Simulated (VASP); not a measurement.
# Ta2O5 (I-42m) in VASP: a series of runs

Ta2O5 is run at these levels: PBEsol; tasks: single point.

All numbers are computed with VASP 6.6.1; they aren't measurements. Logs are shortened: lines on timing, memory, paths and dates and some standing lists are left out, and cuts for length are marked.

## 1. The cell of the first run

It takes space group I-42m (No. 121, tetragonal). The conventional cell has a = 5.241 Å, b = 5.241 Å, c = 9.577 Å, α = 90.00°, β = 90.00°, γ = 90.00°. Within 2.5 Å of Ta (site symmetry 2mm) lie 5 O at 1.88 to 1.95 Å. Within 2.5 Å of O (site symmetry -42m) lie 2 Ta at 1.88 Å. O (site symmetry m) has 2 Ta at 1.91 to 1.95 Å within 2.5 Å.

## 2. Single point, PBEsol (atoms displaced along a vibrational mode)

INCAR reads:

```
SYSTEM = Ta2O5
PREC     = Accurate       ! precision mode
ENCUT    = 520            ! plane-wave cutoff, eV
EDIFF    = 1E-6           ! SCF threshold, eV
ISMEAR   = 0              ! smearing method
SIGMA    = 0.05           ! smearing width, eV
LREAL    = .FALSE.        ! projectors in reciprocal space
LASPH    = .TRUE.         ! aspherical terms in the spheres
NELM     = 100            ! most SCF steps
ALGO     = Normal         ! electronic algorithm
ISIF     = 2              ! what is computed and relaxed
LWAVE    = .FALSE.        ! write WAVECAR
LCHARG   = .FALSE.        ! write CHGCAR
GGA      = PS             ! functional
NBANDS   = 35             ! bands
```

KPOINTS reads:

```
Automatic mesh
0
G
  8 8 8
  0 0 0
```

POSCAR reads:

```
Ta2O5
1.0
   -2.6205160423      2.6205160423      4.7884217886
    2.6205160423     -2.6205160423      4.7884217886
    2.6205160423      2.6205160423     -4.7884217886
Ta O
2 5
Direct
    0.1967529825      0.1967529825      0.0000000000
    0.8032470175      0.8032470175      0.0000000000
    0.0000000000      0.0000000000      0.0000000000
    0.4918875552     -0.0249723018      0.0000000000
   -0.0249723018      0.4918875552      0.0000000000
    0.0249723018      0.0249723018      0.5168598571
    0.5081124448      0.5081124448      0.4831401429
```

Potentials or basis: VASP PAW PBE potentials, release 64 (Ta_pv, O).

The run is started by

```console
cat potpaw_PBE.64/Ta_pv/POTCAR potpaw_PBE.64/O/POTCAR > POTCAR
mpirun -np 1 vasp_std > vasp.out
```

OUTCAR:

```text
SYSTEM = Ta2O5
   PREC = Accurate
   ENCUT = 520
   EDIFF = 1E-6
   ISMEAR = 0
   LREAL = .FALSE.
   LASPH = .TRUE.
   NELM = 100
   ISIF = 2
   GGA = PS

 ion  position               nearest neighbor table
   1  0.197  0.197  0.000-   3 1.88   6 1.91   7 1.91   4 1.95   5 1.95
   2  0.803  0.803  0.000-   3 1.88   4 1.91   5 1.91   7 1.95   6 1.95
   3  0.000  0.000  0.000-   1 1.88   2 1.88
   4  0.492  0.975  0.000-   2 1.91   1 1.95
   5  0.975  0.492  0.000-   2 1.91   1 1.95
   6  0.025  0.025  0.517-   1 1.91   2 1.95
   7  0.508  0.508  0.483-   1 1.91   2 1.95

  LATTYP: Found a body centered tetragonal cell.
 ALAT       =     5.2410320846
 C/A-ratio  =     1.8272819976

  Lattice vectors:

 A1 = (  -2.6205160423,   2.6205160423,   4.7884217886)
 A2 = (   2.6205160423,  -2.6205160423,   4.7884217886)
 A3 = (   2.6205160423,   2.6205160423,  -4.7884217886)

Analysis of symmetry for initial positions (statically):
=====================================================================
 Subroutine PRICEL returns:
 Original cell was already a primitive cell.

 Routine SETGRP: Setting up the symmetry group for a
 body centered tetragonal supercell.

 Subroutine GETGRP returns: Found  8 space group operations
 (whereof  8 operations were pure point group operations)
 out of a pool of 16 trial point group operations.

The static configuration has the point symmetry D_2d.

Analysis of symmetry for dynamics (positions and initial velocities):
=====================================================================
 Subroutine PRICEL returns:
 Original cell was already a primitive cell.

 Routine SETGRP: Setting up the symmetry group for a
 body centered tetragonal supercell.

 Subroutine GETGRP returns: Found  8 space group operations
 (whereof  8 operations were pure point group operations)
 out of a pool of 16 trial point group operations.

The dynamic configuration has the point symmetry D_2d.

 Subroutine INISYM returns: Found  8 space group operations
 (whereof  8 operations are pure point group operations),
 and found     1 'primitive' translations

----------------------------------------------------------------------------------------

                                     Primitive cell

  volume of cell :     131.5304

  direct lattice vectors                    reciprocal lattice vectors
    -2.620516042  2.620516042  4.788421789     0.000000000  0.190802114  0.104418537
     2.620516042 -2.620516042  4.788421789     0.190802114  0.000000000  0.104418537
     2.620516042  2.620516042 -4.788421789     0.190802114  0.190802114  0.000000000

  length of vectors
     6.055013780  6.055013780  6.055013780     0.217505581  0.217505581  0.269834937

  position of ions in fractional coordinates (direct lattice)
     0.196752983  0.196752983  0.000000000
     0.803247017  0.803247017  0.000000000
     0.000000000  0.000000000  0.000000000
     0.491887555  0.975027698  0.000000000
     0.975027698  0.491887555  0.000000000
     0.024972302  0.024972302  0.516859857
     0.508112445  0.508112445  0.483140143

  ion indices of the primitive-cell ions
   primitive index   ion index
                 1           1
                 2           2
                 3           3
                 4           4
                 5           5
                 6           6
                 7           7

----------------------------------------------------------------------------------------

 KPOINTS: Automatic mesh

Automatic generation of k-mesh.
 Grid dimensions read from file:
 generate k-points for:    8    8    8

 Generating k-lattice:

  Cartesian coordinates                     Fractional coordinates (reciprocal lattice)
     0.000000000  0.023850264  0.013052317     0.125000000  0.000000000  0.000000000
     0.023850264  0.000000000  0.013052317     0.000000000  0.125000000  0.000000000
     0.023850264  0.023850264  0.000000000     0.000000000  0.000000000  0.125000000

  Length of vectors
     0.027188198  0.027188198  0.033729367

  Shift w.r.t. Gamma in fractional coordinates (k-lattice)
     0.000000000  0.000000000  0.000000000

 Subroutine IBZKPT returns following result:
 ===========================================

 Found     59 irreducible k-points:

 Following reciprocal coordinates:
            Coordinates               Weight
  0.000000  0.000000  0.000000      1.000000
  0.125000  0.000000  0.000000      8.000000
  0.250000  0.000000  0.000000      8.000000
  0.375000 -0.000000  0.000000      8.000000
  0.500000  0.000000  0.000000      4.000000
  0.125000  0.125000  0.000000      8.000000
[... 16 lines left out ...]
  0.250000  0.125000  0.125000     16.000000
  0.375000  0.125000  0.125000      8.000000
 [... further k-points ...]
   k-points           NKPTS =     59   k-points in BZ     NKDIM =     59   number of bands    NBANDS=     35
   number of dos      NEDOS =    301   number of ions     NIONS =      7
   total plane-waves  NPLWV = 110592
   dimension x,y,z NGX =    48 NGY =   48 NGZ =   48
   dimension x,y,z NGXF=    96 NGYF=   96 NGZF=   96
   ions per type =               2   5
   NGX,Y,Z   is equivalent  to a cutoff of  13.18, 13.18, 13.18 a.u.
   NGXF,Y,Z  is equivalent  to a cutoff of  26.36, 26.36, 26.36 a.u.
 SYSTEM =  Ta2O5
   PREC   = accura    normal or accurate (medium, high low for compatibility)
   ISTART =      0    job   : 0-new  1-cont  2-samecut
   ICHARG =      2    charge: 1-file 2-atom 10-const
   ISPIN  =      1    spin polarized calculation?
   LNONCOLLINEAR =      F non collinear calculations
   LSORBIT =      F    spin-orbit coupling
   LASPH  =      T    aspherical Exc in radial PAW
   ENCUT  =  520.0 eV  38.22 Ry    6.18 a.u.  11.26 11.26 11.26*2*pi/ulx,y,z
   NELM   =    100;   NELMIN=  2; NELMDL= -5     # of ELM steps
   EDIFF  = 0.1E-05   stopping-criterion for ELM
   LREAL  =      F    real-space projection
   EDIFFG = 0.1E-04   stopping-criterion for IOM
   NSW    =      0    number of steps for IOM
   IBRION =     -1    ionic relax: 0-MD 1-quasi-New 2-CG
   NFREE  =      0    steps in history (QN), initial steepest desc. (CG)
   ISIF   =      2    stress and relaxation
   ISYM   =      2    0-nonsym 1-usesym 2-fastsym
   POTIM  = 0.5000    time-step for ionic-motion
   TEBEG  =    0.0;   TEEND  =   0.0 temperature during run
   PSTRESS=    0.0 pullay stress
   NELECT =      52.0000    total number of electrons
   NUPDOWN=      -1.0000    fix difference up-down
   EMIN   =  10.00;   EMAX   =-10.00  energy-range for DOS
   EFERMI =   0.00;   METHOD = LEGACY
   ISMEAR =     0;   SIGMA  =   0.05  broadening in eV -4-tet -1-fermi 0-gaus
   EFERMI_NEDOS =   21; number of points for ismear=-14 and -15
   IALGO  =     38    algorithm
   IMIX   =      4    mixing-type and parameters
     AMIX     =   0.40;   BMIX     =  1.00
     AMIX_MAG =   1.60;   BMIX_MAG =  1.00
  volume/ion in A,a.u.               =      18.79       126.80
  Fermi-wavevector in a.u.,A,eV,Ry     =   1.201528  2.270559 19.642320  1.443670
  Thomas-Fermi vector in A             =   2.337334
   LORBIT       =      0    0 simple, 1 ext, 2 COOP (PROOUT), +10 PAW based schemes
   GGA     = PS    functional components
   LHFCALC =     F    Hartree Fock is set to
   AEXX    =    0.0000 exact exchange contribution
   IVDW    =     0    specifies the selected vdW correction
   LEPSILON=     F    determine dielectric tensor
   LRPA    =     F    only Hartree local field effects (RPA)
 non-spin polarized calculation
 Gauss-broadening in eV      SIGMA  =   0.05
  energy-cutoff  :      520.00
  volume of cell :      131.53
 maximum number of plane-waves:      3568
 NGX is ok and might be reduce to    48
   NGX = 23   NGY = 23   NGZ = 23

 number of electron      51.9999999 magnetization

 Free energy of the ion-electron system (eV)
  ---------------------------------------------------
  ext. energy  EPLUGINS =         0.00000000
  ---------------------------------------------------
  free energy    TOTEN  =       -70.17602256 eV

  energy without entropy =      -70.17602256  energy(sigma->0) =      -70.17602256

 E-fermi :   0.0398     XC(G=0):  -8.2163

 val. band max:       -0.2969381149   @ k =   0.5000   0.5000   0.5000
 cond. band min:       1.4220711650   @ k =   0.0000   0.0000   0.0000
 fundamental gap:      1.7190092799
 Fermi energy:         0.0398045427

 k-point     1 :       0.0000    0.0000    0.0000
  band No.  band energies     occupation
      1     -35.4368      2.00000
      2     -35.3283      2.00000
      3     -35.2010      2.00000
      4     -35.2010      2.00000
      5     -35.0829      2.00000
      6     -35.0829      2.00000
[... 27 lines left out ...]
     34       6.2066      0.00000
     35       6.2066      0.00000

 k-point     2 :       0.1250    0.0000    0.0000
  band No.  band energies     occupation
      1     -35.4365      2.00000
      2     -35.3296      2.00000
      3     -35.1969      2.00000
      4     -35.1964      2.00000
      5     -35.0871      2.00000
      6     -35.0870      2.00000
[... 27 lines left out ...]
     34       6.0580      0.00000
     35       6.3733      0.00000

 k-point     3 :       0.2500    0.0000    0.0000
  band No.  band energies     occupation
      1     -35.4356      2.00000
      2     -35.3325      2.00000
      3     -35.1853      2.00000
      4     -35.1839      2.00000
      5     -35.0989      2.00000
      6     -35.0984      2.00000
[... 27 lines left out ...]
     34       5.7246      0.00000
     35       6.5665      0.00000

 k-point     4 :       0.3750   -0.0000    0.0000
  band No.  band energies     occupation
      1     -35.4348      2.00000
      2     -35.3351      2.00000
      3     -35.1690      2.00000
      4     -35.1673      2.00000
      5     -35.1152      2.00000
      6     -35.1144      2.00000
[... 27 lines left out ...]
     34       5.5965      0.00000
     35       6.1967      0.00000

 k-point     5 :       0.5000    0.0000    0.0000
  band No.  band energies     occupation
      1     -35.4345      2.00000
      2     -35.3361      2.00000
      3     -35.1575      2.00000
      4     -35.1568      2.00000
      5     -35.1260      2.00000
      6     -35.1254      2.00000
[... 638 lines left out ...]
 k-point    22 :       0.1250    0.1250    0.1250
  band No.  band energies     occupation
      1     -35.4351      2.00000
      2     -35.3328      2.00000
      3     -35.2047      2.00000
      4     -35.1577      2.00000
      5     -35.1251      2.00000
      6     -35.0798      2.00000
[... 27 lines left out ...]
     34       6.0203      0.00000
     35       6.4280      0.00000

 k-point    23 :       0.2500    0.1250    0.1250
  band No.  band energies     occupation
      1     -35.4340      2.00000
      2     -35.3340      2.00000
      3     -35.2017      2.00000
      4     -35.1729      2.00000
      5     -35.1104      2.00000
      6     -35.0827      2.00000
[... 27 lines left out ...]
     34       5.7555      0.00000
     35       6.1894      0.00000

 k-point    24 :       0.3750    0.1250    0.1250
  band No.  band energies     occupation
      1     -35.4335      2.00000
      2     -35.3346      2.00000
      3     -35.1904      2.00000
      4     -35.1899      2.00000
      5     -35.0938      2.00000
      6     -35.0936      2.00000
[... 27 lines left out ...]
     34       5.4989      0.00000
     35       6.3924      0.00000

 [... further k-points ...]
[... 5 lines left out ...]
  --------------------------------------------------------------------------------------
  -------------------------------------------------------------------------------------
  Total       -1.1094219     -1.1094219      0.4211076      0.0000000     -0.0000000      0.0000000
  in kB      -13.5139176    -13.5139176      5.1295302      0.0000000     -0.0000000      0.0000000
  external PRESSURE =      -7.2994350 kB  Pullay stress =       0.0000000 kB

 VOLUME and BASIS-vectors are now :
 -----------------------------------------------------------------------------
  energy-cutoff  :      520.00
  volume of cell :      131.53
      direct lattice vectors                 reciprocal lattice vectors
    -2.620516042  2.620516042  4.788421789     0.000000000  0.190802114  0.104418537
     2.620516042 -2.620516042  4.788421789     0.190802114  0.000000000  0.104418537
     2.620516042  2.620516042 -4.788421789     0.190802114  0.190802114  0.000000000

 POSITION                                       TOTAL-FORCE (eV/Angst)
 -----------------------------------------------------------------------------------
      0.00000      0.00000      1.88427        -0.000000      0.000000      0.380565
      0.00000      0.00000      7.69257        -0.000000      0.000000     -0.380565
      0.00000      0.00000      0.00000        -0.000000      0.000000      0.000000
      1.26608     -1.26608      7.02421        -0.053993      0.053993     -0.219465
     -1.26608      1.26608      7.02421         0.053993     -0.053993     -0.219465
      1.35444      1.35444     -2.23579         0.053993      0.053993      0.219465
      1.26608      1.26608      2.55263        -0.053993     -0.053993      0.219465
 -----------------------------------------------------------------------------------
    total drift:                                0.000000      0.000000      0.000000

  FREE ENERGIE OF THE ION-ELECTRON SYSTEM (eV)
  ---------------------------------------------------
  free  energy   TOTEN  =       -70.1760225568 eV

  energy  without entropy=      -70.1760225568  energy(sigma->0) =      -70.17602256
```

It took 3.5 min on 1 thread of Intel Xeon 6975P-C (Granite Rapids), shared host; peak memory 0.43 GiB.

Results:

* Free energy: -70.1760 eV
* Pressure: -0.7 GPa
* Largest force: 0.381 eV/Å
* Band gap on the k mesh: 1.72 eV (least direct gap 1.73 eV)

Forces in eV/Å, atoms in the order of the input:
```
Ta   0.000  0.000  0.381
Ta   0.000  0.000 -0.381
O    0.000  0.000  0.000
O   -0.054  0.054 -0.219
O    0.054 -0.054 -0.219
O    0.054  0.054  0.219
O   -0.054 -0.054  0.219
```

Stress tensor (GPa, compression positive):
```
-1.35  0.00  0.00
 0.00 -1.35  0.00
 0.00  0.00  0.51
```

Levels at points of the mesh, in eV from the valence-band top:
```csv
k point,band 24,band 25,band 26,band 27,band 28,band 29
"(0.00, 0.00, 0.00)",-1.21,-1.21,-0.01,1.72,2.42,2.42
"(0.50, 0.00, 0.00)",-1.92,-0.76,-0.75,3.00,3.36,4.13
"(0.50, 0.50, 0.00)",-2.31,-1.86,-1.78,2.35,4.10,4.18
"(0.50, 0.50, 0.50)",-1.21,-1.21,0.00,1.84,4.05,4.05
```

Caveat: the cell differs from its parent crystal (atoms displaced along a vibrational mode); the PAW data sets were made with another functional, which shifts forces and pressure a little; spin-orbit coupling is left out, which moves the levels of the heavy elements. A k mesh can miss the band edges.

(Continued in part 2 of 2.)
